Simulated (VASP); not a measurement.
# ZnPt3 (P4/mmm) in VASP: notebook, part 2 of 2

VASP 6.6.1. The steps go on from the part before.

### Step 4. Single point, PBEsol (14.54 Å³/atom)

This run uses another cell than the first one, of 14.54 Å³/atom.

File INCAR:

```
SYSTEM = ZnPt3
ALGO = Fast ; EDIFF = 1E-6
ENCUT = 520 ; GGA = PS
ISIF = 2 ; ISMEAR = 0
LASPH = .TRUE. ; LCHARG = .FALSE.
LREAL = .FALSE. ; LWAVE = .FALSE.
NBANDS = 29 ; NELM = 100
PREC = Accurate ; SIGMA = 0.15
```

File KPOINTS:

```
k-points
0
G
  12 12 12
  0 0 0
```

File POSCAR:

```
ZnPt3
1.0
    3.7724148424      0.0000000000      0.0000000000
    0.0000000000      3.7724148424      0.0000000000
    0.0000000000      0.0000000000      4.0874114817
Zn Pt
1 3
Direct
    0.0000000000      0.0000000000      0.0000000000
    0.0000000000      0.5000000000      0.5000000000
    0.5000000000      0.0000000000      0.5000000000
    0.5000000000      0.5000000000      0.0000000000
```

Potentials or basis: VASP PAW PBE potentials, release 64 (Zn, Pt).

Launch:

```sh
$ cat potpaw_PBE.64/Zn/POTCAR potpaw_PBE.64/Pt/POTCAR > POTCAR
$ mpirun -np 1 vasp_std > vasp.out
```

OUTCAR:

```text
SYSTEM = ZnPt3
   EDIFF = 1E-6
   ENCUT = 520
   GGA = PS
   ISIF = 2
   ISMEAR = 0
   LASPH = .TRUE.
   LREAL = .FALSE.
   NELM = 100
   PREC = Accurate

 ion  position               nearest neighbor table
   1  0.000  0.000  0.000-   4 2.67   4 2.67   4 2.67   4 2.67   3 2.78   2 2.78   3 2.78   2 2.78
                             3 2.78   2 2.78   3 2.78   2 2.78
   2  0.000  0.500  0.500-   3 2.67   3 2.67   3 2.67   3 2.67   4 2.78   1 2.78   1 2.78   1 2.78
                             4 2.78   4 2.78   4 2.78   1 2.78
[... 975 lines left out ...]
  --------------------------------------------------------------------------------------
  -------------------------------------------------------------------------------------
  Total        1.5694510      1.5694510     -2.1329059      0.0000000      0.0000000      0.0000000
  in kB       43.2285933     43.2285933    -58.7482635      0.0000000      0.0000000      0.0000000
  external PRESSURE =       9.2363077 kB  Pullay stress =       0.0000000 kB

 VOLUME and BASIS-vectors are now :
 -----------------------------------------------------------------------------
  energy-cutoff  :      520.00
  volume of cell :       58.17
      direct lattice vectors                 reciprocal lattice vectors
     3.772414842  0.000000000  0.000000000     0.265082193  0.000000000  0.000000000
     0.000000000  3.772414842  0.000000000     0.000000000  0.265082193  0.000000000
     0.000000000  0.000000000  4.087411482     0.000000000  0.000000000  0.244653616

 POSITION                                       TOTAL-FORCE (eV/Angst)
 -----------------------------------------------------------------------------------
      0.00000      0.00000      0.00000         0.000000      0.000000      0.000000
      0.00000      1.88621      2.04371         0.000000      0.000000      0.000000
      1.88621      0.00000      2.04371         0.000000      0.000000      0.000000
      1.88621      1.88621      0.00000         0.000000      0.000000      0.000000
 -----------------------------------------------------------------------------------
    total drift:                               -0.000000      0.000000      0.000000

  FREE ENERGIE OF THE ION-ELECTRON SYSTEM (eV)
  ---------------------------------------------------
  free  energy   TOTEN  =       -23.6799489921 eV

  energy  without entropy=      -23.6411424367  energy(sigma->0) =      -23.66054571
```

OSZICAR:

```text
N       E                     dE             d eps       ncg     rms          rms(c)
DAV:   1     0.319812708059E+03    0.31981E+03   -0.21024E+04 11464   0.176E+03
DAV:   2    -0.187382074116E+01   -0.32169E+03   -0.30471E+03 11810   0.392E+02
DAV:   3    -0.246857785556E+02   -0.22812E+02   -0.22039E+02 12570   0.101E+02
DAV:   4    -0.251146915127E+02   -0.42891E+00   -0.42805E+00 12849   0.137E+01
DAV:   5    -0.251208807912E+02   -0.61893E-02   -0.61889E-02 12439   0.171E+00    0.212E+01
RMM:   6    -0.238221540235E+02    0.12987E+01   -0.26251E+00 11518   0.111E+01    0.111E+01
RMM:   7    -0.237140570531E+02    0.10810E+00   -0.38026E-01 12152   0.357E+00    0.433E+00
RMM:   8    -0.236979784635E+02    0.16079E-01   -0.11720E-01 11992   0.214E+00    0.174E+00
RMM:   9    -0.236800599089E+02    0.17919E-01   -0.23880E-02 12263   0.988E-01    0.166E-01
RMM:  10    -0.236799651575E+02    0.94751E-04   -0.22398E-03 13302   0.311E-01    0.102E-01
RMM:  11    -0.236799562155E+02    0.89419E-05   -0.38619E-04 13880   0.137E-01    0.770E-02
RMM:  12    -0.236799497163E+02    0.64992E-05   -0.12509E-04 12804   0.737E-02    0.238E-02
RMM:  13    -0.236799483330E+02    0.13833E-05   -0.33687E-05 12859   0.442E-02    0.873E-03
RMM:  14    -0.236799490681E+02   -0.73509E-06   -0.10995E-05 11996   0.208E-02    0.455E-03
RMM:  15    -0.236799489921E+02    0.76083E-07   -0.15332E-06  7216   0.737E-03
   1 F= -.23679949E+02 E0= -.23660546E+02  d E =-.388066E-01
```

stdout:

```text
POSCAR found type information on POSCAR ZnPt
 POSCAR found :  2 types and       4 ions
 scaLAPACK will be used
 -----------------------------------------------------------------------------
|                                                                             |
|                                                                             |
|     You enforced a specific xc type in the INCAR file but a different       |
|     I HOPE YOU KNOW WHAT YOU ARE DOING!                                     |
|                                                                             |
 -----------------------------------------------------------------------------

 LDA part: xc-table for (Slater+PW92), standard interpolation
 POSCAR, INCAR and KPOINTS ok, starting setup
 FFT: planning ... GRIDC
 FFT: planning ... GRID_SOFT
 FFT: planning ... GRID
 WAVECAR not read
 entering main loop
```

Wall time 2.6 min (1 thread of Intel Xeon Platinum 8559C (Emerald Rapids), shared host); peak memory 0.38 GiB.

Results:

```
Free energy            : -23.6799 eV
Pressure               : 0.9 GPa
Band gap on the k mesh : zero (bands 21 and 22 overlap by 1.32 eV)
```

Caveat: the stress differs along the axes, from -6 to 4 GPa; the PAW data sets were made with another functional, which shifts forces and pressure a little; spin-orbit coupling is left out, which moves the levels of the heavy elements.

### Step 5. Single point, PBEsol (14.93 Å³/atom)

This run uses another cell than the first one, of 14.93 Å³/atom.

File INCAR:

```
SYSTEM = ZnPt3
ALGO = Fast
EDIFF = 1E-6
ENCUT = 520
GGA = PS
ISIF = 2
ISMEAR = 0
LASPH = .TRUE.
LCHARG = .TRUE.
LELF = .TRUE.
LREAL = .FALSE.
LVHAR = .TRUE.
LWAVE = .FALSE.
NBANDS = 29
NELM = 80
PREC = Accurate
SIGMA = 0.15
```

KPOINTS is that of step 4.

File POSCAR:

```
ZnPt3
1.0
    4.0145730608      0.0000000000      0.0000000000
    0.0000000000      4.0145730608      0.0000000000
    0.0000000000      0.0000000000      3.7054509352
Zn Pt
1 3
Direct
    0.0000000000      0.0000000000      0.0000000000
    0.0000000000      0.5000000000      0.5000000000
    0.5000000000      0.0000000000      0.5000000000
    0.5000000000      0.5000000000      0.0000000000
```

Launch:

```sh
$ cat potpaw_PBE.64/Zn/POTCAR potpaw_PBE.64/Pt/POTCAR > POTCAR
$ mpirun -np 1 vasp_std > vasp.out
```

Run time: 2.7 min. Hardware: 1 thread of Intel Xeon Platinum 8559C (Emerald Rapids), shared host; peak memory 0.39 GiB.

Results (log left out):

```yaml
Free_energy: -23.6831 eV
Pressure: -5.5 GPa
Band_gap_on_the_k_mesh: zero (bands 21 and 22 overlap by 1.24 eV)
```

Stress tensor (GPa, compression positive):
```
-7.40  0.00  0.00
 0.00 -7.40  0.00
 0.00  0.00 -1.65
```

Levels at points of the mesh, in eV from the Fermi level:
| k point | band 19 | band 20 | band 21 | band 22 | band 23 | band 24 |
| --- | --- | --- | --- | --- | --- | --- |
| (0.00, 0.00, 0.00) | 0.32 | 0.70 | 0.70 | 0.94 | 0.94 | 2.20 |
| (0.50, 0.00, 0.00) | -1.74 | -1.60 | -0.48 | 0.93 | 5.16 | 6.19 |
| (0.50, 0.50, 0.00) | -1.74 | -1.63 | -1.49 | -0.17 | 1.47 | 1.47 |
| (0.00, 0.00, 0.50) | -1.93 | -1.52 | -0.90 | 0.33 | 4.47 | 6.84 |
| (0.50, 0.00, 0.50) | -1.41 | -1.20 | -1.09 | 0.20 | 2.19 | 2.20 |
| (0.50, 0.50, 0.50) | -1.07 | -1.05 | -0.25 | 0.16 | 0.16 | 0.57 |

Caveat: the stress differs along the axes, from -7 to -2 GPa; the PAW data sets were made with another functional, which shifts forces and pressure a little; spin-orbit coupling is left out, which moves the levels of the heavy elements.

### Step 6. Single point, PBEsol (13.77 Å³/atom)

This run uses another cell than the first one, of 13.77 Å³/atom.

File INCAR:

```
  ALGO = Fast
  EDIFF = 1E-6
  ENCUT = 520
  GGA = PS
  ISIF = 2
  ISMEAR = 0
  LASPH = True
  LCHARG = True
  LELF = True
  LREAL = False
  LVHAR = True
  LWAVE = False
  NBANDS = 29
  NELM = 100
  PREC = Accurate
  SIGMA = 0.15
```

File KPOINTS:

```
k-points
0
Gamma
  12 12 12
```

File POSCAR:

```
ZnPt3
1.0
    3.7041633412      0.0000000000      0.0000000000
    0.0000000000      3.7041633412      0.0000000000
    0.0000000000      0.0000000000      4.0134609802
Zn Pt
1 3
Direct
    0.0000000000      0.0000000000      0.0000000000
    0.0000000000      0.5000000000      0.5000000000
    0.5000000000      0.0000000000      0.5000000000
    0.5000000000      0.5000000000      0.0000000000
```

Potentials or basis: VASP PAW PBE potentials, release 64 (Zn, Pt).

Launch:

```sh
$ cat potpaw_PBE.64/Zn/POTCAR potpaw_PBE.64/Pt/POTCAR > POTCAR
$ mpirun -np 1 vasp_std > vasp.out
```

Run time: 2.9 min. Hardware: 1 thread of Intel Xeon Platinum 8488C (Sapphire Rapids), shared host; peak memory 0.37 GiB.

The run converged. Its results:

- Free energy: -23.5161 eV
- Pressure: 16.7 GPa
- Band gap on the k mesh: zero (bands 21 and 22 overlap by 1.33 eV)

Stress tensor (GPa, compression positive):
```
20.97  0.00  0.00
 0.00 20.97  0.00
 0.00  0.00  8.22
```

Levels at points of the mesh, in eV from the Fermi level:
| k point | band 19 | band 20 | band 21 | band 22 | band 23 | band 24 |
| --- | --- | --- | --- | --- | --- | --- |
| (0.00, 0.00, 0.00) | 0.34 | 0.60 | 0.60 | 1.45 | 1.52 | 1.52 |
| (0.50, 0.00, 0.00) | -2.15 | -1.85 | -0.91 | 0.59 | 4.95 | 6.62 |
| (0.50, 0.50, 0.00) | -1.41 | -1.16 | -1.01 | 0.34 | 2.71 | 2.71 |
| (0.00, 0.00, 0.50) | -1.81 | -1.81 | -0.21 | 1.46 | 6.05 | 6.92 |
| (0.50, 0.00, 0.50) | -1.89 | -1.60 | -1.54 | -0.07 | 1.93 | 1.94 |
| (0.50, 0.50, 0.50) | -1.36 | -1.08 | -0.51 | 0.14 | 0.49 | 0.49 |

Caveat: the stress differs along the axes, from 8 to 21 GPa; the PAW data sets were made with another functional, which shifts forces and pressure a little; spin-orbit coupling is left out, which moves the levels of the heavy elements.

### Step 7. Single point, PBEsol (13.77 Å³/atom)

This run uses another cell than the first one, of 13.77 Å³/atom.

File INCAR:

```
SYSTEM = ZnPt3
  ALGO = Fast
  EDIFF = 1E-6
  ENCUT = 520
  GGA = PS
  ISIF = 2
  ISMEAR = 0
  LASPH = .TRUE.
  LCHARG = .TRUE.
  LELF = .TRUE.
  LREAL = .FALSE.
  LVHAR = .TRUE.
  LWAVE = .FALSE.
  NBANDS = 29
  NELM = 60
  PREC = Accurate
  SIGMA = 0.15
```

File KPOINTS:

```
k-points
0
G
  12 12 12
  0 0 0
```

File POSCAR:

```
ZnPt3
1.0
    3.9075019274      0.0000000000      0.0000000000
    0.0000000000      3.9075019274      0.0000000000
    0.0000000000      0.0000000000      3.6066242790
Zn Pt
1 3
Direct
    0.0000000000      0.0000000000      0.0000000000
    0.0000000000      0.5000000000      0.5000000000
    0.5000000000      0.0000000000      0.5000000000
    0.5000000000      0.5000000000      0.0000000000
```

Launch:

```sh
$ cat potpaw_PBE.64/Zn/POTCAR potpaw_PBE.64/Pt/POTCAR > POTCAR
$ mpirun -np 1 vasp_std > vasp.out
```

Run time: 4 min. Hardware: 1 thread of Intel Xeon Platinum 8488C (Sapphire Rapids), shared host; peak memory 0.37 GiB.

Results (log left out):

- Free energy: -23.5479 eV
- Pressure: 16.4 GPa
- Band gap on the k mesh: zero (bands 21 and 22 overlap by 1.27 eV)

Stress tensor (GPa, compression positive):
```
13.79  0.00  0.00
 0.00 13.79  0.00
 0.00  0.00 21.60
```

Levels at points of the mesh, in eV from the Fermi level:
```csv
k point,band 19,band 20,band 21,band 22,band 23,band 24
"(0.00, 0.00, 0.00)",0.41,0.49,0.49,1.11,1.11,2.09
"(0.50, 0.00, 0.00)",-1.99,-1.83,-0.52,1.11,5.56,6.48
"(0.50, 0.50, 0.00)",-1.98,-1.78,-1.68,-0.19,1.67,1.67
"(0.00, 0.00, 0.50)",-2.21,-1.72,-1.00,0.42,4.83,7.22
"(0.50, 0.00, 0.50)",-1.60,-1.34,-1.15,0.20,2.46,2.47
"(0.50, 0.50, 0.50)",-1.42,-1.16,-0.51,0.22,0.22,0.69
```

Caveat: the stress differs along the axes, from 14 to 22 GPa; the PAW data sets were made with another functional, which shifts forces and pressure a little; spin-orbit coupling is left out, which moves the levels of the heavy elements.

### Step 8. The runs side by side

```tsv
cell	further INCAR settings	gap on the mesh (eV)	pressure (GPa)
a = 3.838, b = 3.838, c = 4.159 Å, 4 atoms	ALGO = Fast; EDIFF = 1e-07; NBANDS = 29	none	-10.4
a = 4.049, b = 4.049, c = 3.737 Å, 4 atoms	ALGO = Fast; EDIFF = 1e-06; NBANDS = 29	none	-10.6
a = 3.772, b = 3.772, c = 4.087 Å, 4 atoms	ALGO = Fast; EDIFF = 1e-06; NBANDS = 29	none	0.9
a = 4.015, b = 4.015, c = 3.705 Å, 4 atoms	ALGO = Fast; EDIFF = 1e-06; NBANDS = 29	none	-5.5
a = 3.704, b = 3.704, c = 4.013 Å, 4 atoms	ALGO = Fast; EDIFF = 1e-06; NBANDS = 29	none	16.7
a = 3.908, b = 3.908, c = 3.607 Å, 4 atoms	ALGO = Fast; EDIFF = 1e-06; NBANDS = 29	none	16.4
```

Alike in all rows: task single point; level PBEsol; potentials or basis VASP PAW PBE potentials, release 64 (Zn, Pt); no spin polarisation; k mesh 12 × 12 × 12; cutoff (eV) 520; smearing gaussian 0.15 eV.

Caveats: the PAW data sets were made with another functional, which shifts forces and pressure a little; spin-orbit coupling is left out, which moves the levels of the heavy elements; the stress differs along the axes, from -16 to -8 GPa (at least some runs); the stress differs along the axes, from -12 to -7 GPa (at least some runs); the stress differs along the axes, from -6 to 4 GPa (at least some runs); the stress differs along the axes, from -7 to -2 GPa (at least some runs); the stress differs along the axes, from 8 to 21 GPa (at least some runs).

Total energies depend on the potentials used, so only differences within one code and one set of settings carry meaning.
